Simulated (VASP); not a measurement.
# LiMg3 (Fm-3m) in VASP: further runs

Runs on LiMg3. Level: LDA. Tasks: single point.

All numbers are computed with VASP 6.6.1; they aren't measurements. Logs are shortened: lines on timing, memory, paths and dates and some standing lists are left out, and cuts for length are marked.

## Step 1: Starting point

The structure is cubic, space group Fm-3m (No. 225). Conventional cell: a = 6.187 Å, b = 6.187 Å, c = 6.187 Å, α = 90.00°, β = 90.00°, γ = 90.00°. Around Li (site symmetry m-3m) lie 8 Mg at 2.68 Å. Around Mg (site symmetry m-3m) lie 8 Mg at 2.68 Å. Mg (site symmetry -43m) is surrounded by 4 Li at 2.68 Å and 4 Mg at 2.68 Å.

The cell comes from a database or a generator and needn't be the stable form of this composition.

## Step 2: Single point, LDA

The input, INCAR:

```
ALGO = Normal ; EDIFF = 1E-7
ENCUT = 520 ; ISIF = 2
ISMEAR = -1 ; LASPH = T
LCHARG = T ; LELF = T
LREAL = F ; LVHAR = T
LWAVE = F ; NBANDS = 12
NELM = 100 ; PREC = Accurate
SIGMA = 0.1
```

The input, KPOINTS:

```
k-points
0
Gamma
  6 6 6
```

The input, POSCAR:

```
LiMg3
1.0
    4.3751423241      0.0000000000      0.0000000000
    2.1875711620      3.7889843978      0.0000000000
    2.1875711620      1.2629947993      3.5722887487
Li Mg
1 3
Direct
    0.5000000000      0.5000000000      0.5000000000
    0.0000000000      0.0000000000      0.0000000000
    0.2500000000      0.2500000000      0.2500000000
    0.7500000000      0.7500000000      0.7500000000
```

Potentials or basis: VASP PAW LDA potentials, release 64 (Li_sv, Mg).

Started as:

```sh
$ cat potpaw_LDA.64/Li_sv/POTCAR potpaw_LDA.64/Mg/POTCAR > POTCAR
$ mpirun -np 1 vasp_std > vasp.out
```

OUTCAR:

```text
EDIFF = 1E-7
   ENCUT = 520
   ISIF = 2
   ISMEAR = -1
   LASPH = T
   LREAL = F
   NELM = 100
   PREC = Accurate

 ion  position               nearest neighbor table
   1  0.500  0.500  0.500-   3 2.68   4 2.68   4 2.68   3 2.68   4 2.68   3 2.68   3 2.68   4 2.68
                             2 3.09   2 3.09   2 3.09   2 3.09   2 3.09   2 3.09
   2  0.000  0.000  0.000-   4 2.68   3 2.68   4 2.68   3 2.68   3 2.68   4 2.68   4 2.68   3 2.68
                             1 3.09   1 3.09   1 3.09   1 3.09   1 3.09   1 3.09
   3  0.250  0.250  0.250-   2 2.68   1 2.68   2 2.68   1 2.68   1 2.68   2 2.68   2 2.68   1 2.68
                             4 3.09   4 3.09   4 3.09   4 3.09   4 3.09   4 3.09
   4  0.750  0.750  0.750-   1 2.68   2 2.68   2 2.68   1 2.68   2 2.68   1 2.68   1 2.68   2 2.68
                             3 3.09   3 3.09   3 3.09   3 3.09   3 3.09   3 3.09

  LATTYP: Found a face centered cubic cell.
 ALAT       =     6.1873856120

  Lattice vectors:

 A1 = (   4.3751423241,   0.0000000000,   0.0000000000)
 A2 = (   2.1875711620,   3.7889843978,   0.0000000000)
 A3 = (   2.1875711620,   1.2629947993,   3.5722887487)

Analysis of symmetry for initial positions (statically):
=====================================================================
 Subroutine PRICEL returns:
 Original cell was already a primitive cell.

 Routine SETGRP: Setting up the symmetry group for a
 face centered cubic supercell.

 Subroutine GETGRP returns: Found 48 space group operations
 (whereof 48 operations were pure point group operations)
 out of a pool of 48 trial point group operations.

The static configuration has the point symmetry O_h .

Analysis of symmetry for dynamics (positions and initial velocities):
=====================================================================
 Subroutine PRICEL returns:
 Original cell was already a primitive cell.

 Routine SETGRP: Setting up the symmetry group for a
 face centered cubic supercell.

 Subroutine GETGRP returns: Found 48 space group operations
 (whereof 48 operations were pure point group operations)
 out of a pool of 48 trial point group operations.

The dynamic configuration has the point symmetry O_h .

 Subroutine INISYM returns: Found 48 space group operations
 (whereof 48 operations are pure point group operations),
 and found     1 'primitive' translations

----------------------------------------------------------------------------------------

                                     Primitive cell

  volume of cell :      59.2191

  direct lattice vectors                    reciprocal lattice vectors
     4.375142324  0.000000000  0.000000000     0.228563993 -0.131961483 -0.093310859
     2.187571162  3.788984398  0.000000000     0.000000000  0.263922966 -0.093310859
     2.187571162  1.262994799  3.572288749     0.000000000  0.000000000  0.279932578

  length of vectors
     4.375142324  4.375142324  4.375142324     0.279932578  0.279932578  0.279932578

  position of ions in fractional coordinates (direct lattice)
     0.500000000  0.500000000  0.500000000
     0.000000000  0.000000000  0.000000000
     0.250000000  0.250000000  0.250000000
     0.750000000  0.750000000  0.750000000

  ion indices of the primitive-cell ions
   primitive index   ion index
                 1           1
                 2           2
                 3           3
                 4           4

----------------------------------------------------------------------------------------

 KPOINTS: k-points

Automatic generation of k-mesh.
 Grid dimensions read from file:
 generate k-points for:    6    6    6

 Generating k-lattice:

  Cartesian coordinates                     Fractional coordinates (reciprocal lattice)
     0.038093999 -0.021993580 -0.015551810     0.166666667  0.000000000  0.000000000
     0.000000000  0.043987161 -0.015551810     0.000000000  0.166666667 -0.000000000
     0.000000000  0.000000000  0.046655430     0.000000000  0.000000000  0.166666667

  Length of vectors
     0.046655430  0.046655430  0.046655430

  Shift w.r.t. Gamma in fractional coordinates (k-lattice)
     0.000000000  0.000000000  0.000000000

 Subroutine IBZKPT returns following result:
 ===========================================

 Found     16 irreducible k-points:

 Following reciprocal coordinates:
            Coordinates               Weight
  0.000000  0.000000  0.000000      1.000000
  0.166667  0.000000  0.000000      8.000000
  0.333333  0.000000 -0.000000      8.000000
  0.500000 -0.000000 -0.000000      4.000000
  0.166667  0.166667 -0.000000      6.000000
  0.333333  0.166667  0.000000     24.000000
[... 8 lines left out ...]
 -0.333333  0.333333  0.166667     24.000000
 -0.333333  0.500000  0.166667     12.000000
   k-points           NKPTS =     16   k-points in BZ     NKDIM =     16   number of bands    NBANDS=     12
   number of dos      NEDOS =    301   number of ions     NIONS =      4
   total plane-waves  NPLWV =  46656
   dimension x,y,z NGX =    36 NGY =   36 NGZ =   36
   dimension x,y,z NGXF=    72 NGYF=   72 NGZF=   72
   ions per type =               1   3
   NGX,Y,Z   is equivalent  to a cutoff of  13.68, 13.68, 13.68 a.u.
   NGXF,Y,Z  is equivalent  to a cutoff of  27.36, 27.36, 27.36 a.u.
 SYSTEM =  unknown system
   PREC   = accura    normal or accurate (medium, high low for compatibility)
   ISTART =      0    job   : 0-new  1-cont  2-samecut
   ICHARG =      2    charge: 1-file 2-atom 10-const
   ISPIN  =      1    spin polarized calculation?
   LNONCOLLINEAR =      F non collinear calculations
   LSORBIT =      F    spin-orbit coupling
   LASPH  =      T    aspherical Exc in radial PAW
   ENCUT  =  520.0 eV  38.22 Ry    6.18 a.u.   8.13  8.13  8.13*2*pi/ulx,y,z
   NELM   =    100;   NELMIN=  2; NELMDL= -5     # of ELM steps
   EDIFF  = 0.1E-06   stopping-criterion for ELM
   LREAL  =      F    real-space projection
   EDIFFG = 0.1E-05   stopping-criterion for IOM
   NSW    =      0    number of steps for IOM
   IBRION =     -1    ionic relax: 0-MD 1-quasi-New 2-CG
   NFREE  =      0    steps in history (QN), initial steepest desc. (CG)
   ISIF   =      2    stress and relaxation
   ISYM   =      2    0-nonsym 1-usesym 2-fastsym
   POTIM  = 0.5000    time-step for ionic-motion
   TEBEG  =    0.0;   TEEND  =   0.0 temperature during run
   PSTRESS=    0.0 pullay stress
   NELECT =       9.0000    total number of electrons
   NUPDOWN=      -1.0000    fix difference up-down
   EMIN   =  10.00;   EMAX   =-10.00  energy-range for DOS
   EFERMI =   0.00;   METHOD = LEGACY
   ISMEAR =    -1;   SIGMA  =   0.10  broadening in eV -4-tet -1-fermi 0-gaus
   EFERMI_NEDOS =   21; number of points for ismear=-14 and -15
   IALGO  =     38    algorithm
   IMIX   =      4    mixing-type and parameters
     AMIX     =   0.40;   BMIX     =  1.00
     AMIX_MAG =   1.60;   BMIX_MAG =  1.00
  volume/ion in A,a.u.               =      14.80        99.91
  Fermi-wavevector in a.u.,A,eV,Ry     =   0.873645  1.650950 10.384730  0.763256
  Thomas-Fermi vector in A             =   1.993065
   LORBIT       =      0    0 simple, 1 ext, 2 COOP (PROOUT), +10 PAW based schemes
   GGA     = CA    functional components
   LHFCALC =     F    Hartree Fock is set to
   AEXX    =    0.0000 exact exchange contribution
   IVDW    =     0    specifies the selected vdW correction
   LEPSILON=     F    determine dielectric tensor
   LRPA    =     F    only Hartree local field effects (RPA)
 non-spin polarized calculation
  energy-cutoff  :      520.00
  volume of cell :       59.22
 maximum number of plane-waves:      1639
 NGX is ok and might be reduce to    36
   NGX = 17   NGY = 17   NGZ = 17

 number of electron       9.0000006 magnetization

 Free energy of the ion-electron system (eV)
  ---------------------------------------------------
  ext. energy  EPLUGINS =         0.00000000
  ---------------------------------------------------
  free energy    TOTEN  =        -6.62572945 eV

  energy without entropy =       -6.59679340  energy(sigma->0) =       -6.61126142

 E-fermi :   4.2775     XC(G=0):  -9.7222

 val. band max:        4.2738159110   @ k =   0.1667   0.1667  -0.0000
 cond. band min:       4.4321060601   @ k =   0.3333   0.1667   0.0000
 fundamental gap:      0.1582901491
 Fermi energy:         4.2774574392

 k-point     1 :       0.0000    0.0000    0.0000
  band No.  band energies     occupation
      1     -40.7546      2.00000
      2      -3.5964      2.00000
      3       5.9958      0.00000
      4       5.9958      0.00000
      5       5.9958      0.00000
      6       6.4385      0.00000
      7       6.4385      0.00000
      8       6.4385      0.00000
      9       9.5167      0.00000
     10       9.5167      0.00000
     11      10.0246      0.00000
     12      10.0246      0.00000

 k-point     2 :       0.1667    0.0000    0.0000
  band No.  band energies     occupation
      1     -40.7544      2.00000
      2      -3.2971      2.00000
      3       3.6510      1.99620
      4       5.3260      0.00006
      5       5.3260      0.00006
      6       7.6801      0.00000
      7       7.6801      0.00000
      8       7.7061      0.00000
      9       7.7061      0.00000
     10       7.7315      0.00000
     11       9.6878      0.00000
     12      12.0561      0.00000
[... 181 lines left out ...]
 k-point    15 :      -0.3333    0.3333    0.1667
  band No.  band energies     occupation
      1     -40.7541      2.00000
      2      -0.4763      2.00000
      3       0.1862      2.00000
      4       1.9777      2.00000
      5       2.5697      2.00000
      6       6.8271      0.00000
      7       7.3508      0.00000
      8       9.2306      0.00000
      9       9.4477      0.00000
     10      11.6447      0.00000
     11      12.2386      0.00000
     12      13.5277      0.00000

 k-point    16 :      -0.3333    0.5000    0.1667
  band No.  band energies     occupation
      1     -40.7541      2.00000
      2       0.0774      2.00000
      3       0.4544      2.00000
      4       1.2978      2.00000
      5       2.0555      2.00000
      6       6.3927      0.00000
      7       6.7144      0.00000
      8       9.7424      0.00000
      9       9.7954      0.00000
     10      13.1226      0.00000
     11      13.6511      0.00000
     12      14.2603      0.00000

------------------------ aborting loop because EDIFF is reached ----------------------------------------

  FORCE on cell =-STRESS in cart. coord.  units (eV):
  Direction    XX          YY          ZZ          XY          YZ          ZX
  --------------------------------------------------------------------------------------
  -------------------------------------------------------------------------------------
  Total        7.3375993      7.3375993      7.3375993     -0.0000000      0.0000000     -0.0000000
  in kB      198.5194291    198.5194291    198.5194291     -0.0000000      0.0000000     -0.0000000
  external PRESSURE =     198.5194291 kB  Pullay stress =       0.0000000 kB

 VOLUME and BASIS-vectors are now :
 -----------------------------------------------------------------------------
  energy-cutoff  :      520.00
  volume of cell :       59.22
      direct lattice vectors                 reciprocal lattice vectors
     4.375142324  0.000000000  0.000000000     0.228563993 -0.131961483 -0.093310859
     2.187571162  3.788984398  0.000000000     0.000000000  0.263922966 -0.093310859
     2.187571162  1.262994799  3.572288749     0.000000000  0.000000000  0.279932578

 POSITION                                       TOTAL-FORCE (eV/Angst)
 -----------------------------------------------------------------------------------
      4.37514      2.52599      1.78614        -0.000000      0.000000     -0.000000
      0.00000      0.00000      0.00000        -0.000000      0.000000     -0.000000
      2.18757      1.26299      0.89307         0.000000      0.000000     -0.000000
      6.56271      3.78898      2.67922        -0.000000     -0.000000      0.000000
 -----------------------------------------------------------------------------------
    total drift:                                0.000000     -0.000000      0.000000

  FREE ENERGIE OF THE ION-ELECTRON SYSTEM (eV)
  ---------------------------------------------------
  free  energy   TOTEN  =        -6.6257294466 eV

  energy  without entropy=       -6.5967933988  energy(sigma->0) =       -6.61126142
```

It took 8.3 s on 1 thread of AMD EPYC 9R45 (Zen 5), shared host; peak memory 0.14 GiB.

What came out:

```yaml
Free_energy: -6.6257 eV
Band_gap_on_the_k_mesh: none (metal or under the smearing width)
```

Levels at points of the mesh, in eV from the Fermi level:
| k point | band 1 | band 2 | band 3 | band 4 | band 5 | band 6 | band 7 | band 8 | band 9 |
| --- | --- | --- | --- | --- | --- | --- | --- | --- | --- |
| (0.00, 0.00, 0.00) | -45.03 | -7.87 | 1.72 | 1.72 | 1.72 | 2.16 | 2.16 | 2.16 | 5.24 |
| (0.50, 0.00, 0.00) | -45.03 | -5.60 | -4.69 | 0.97 | 0.97 | 1.18 | 1.18 | 3.49 | 5.19 |
| (0.50, 0.50, 0.00) | -45.03 | -4.62 | -4.00 | -1.53 | -1.53 | -0.07 | 0.94 | 8.46 | 8.46 |

Caveat: the cutoff is under 1.25 times the usual one of these potentials, so pressure, stress and relaxed cells hold a basis-set (Pulay) error.

(Part 1 of 2 ends here.)
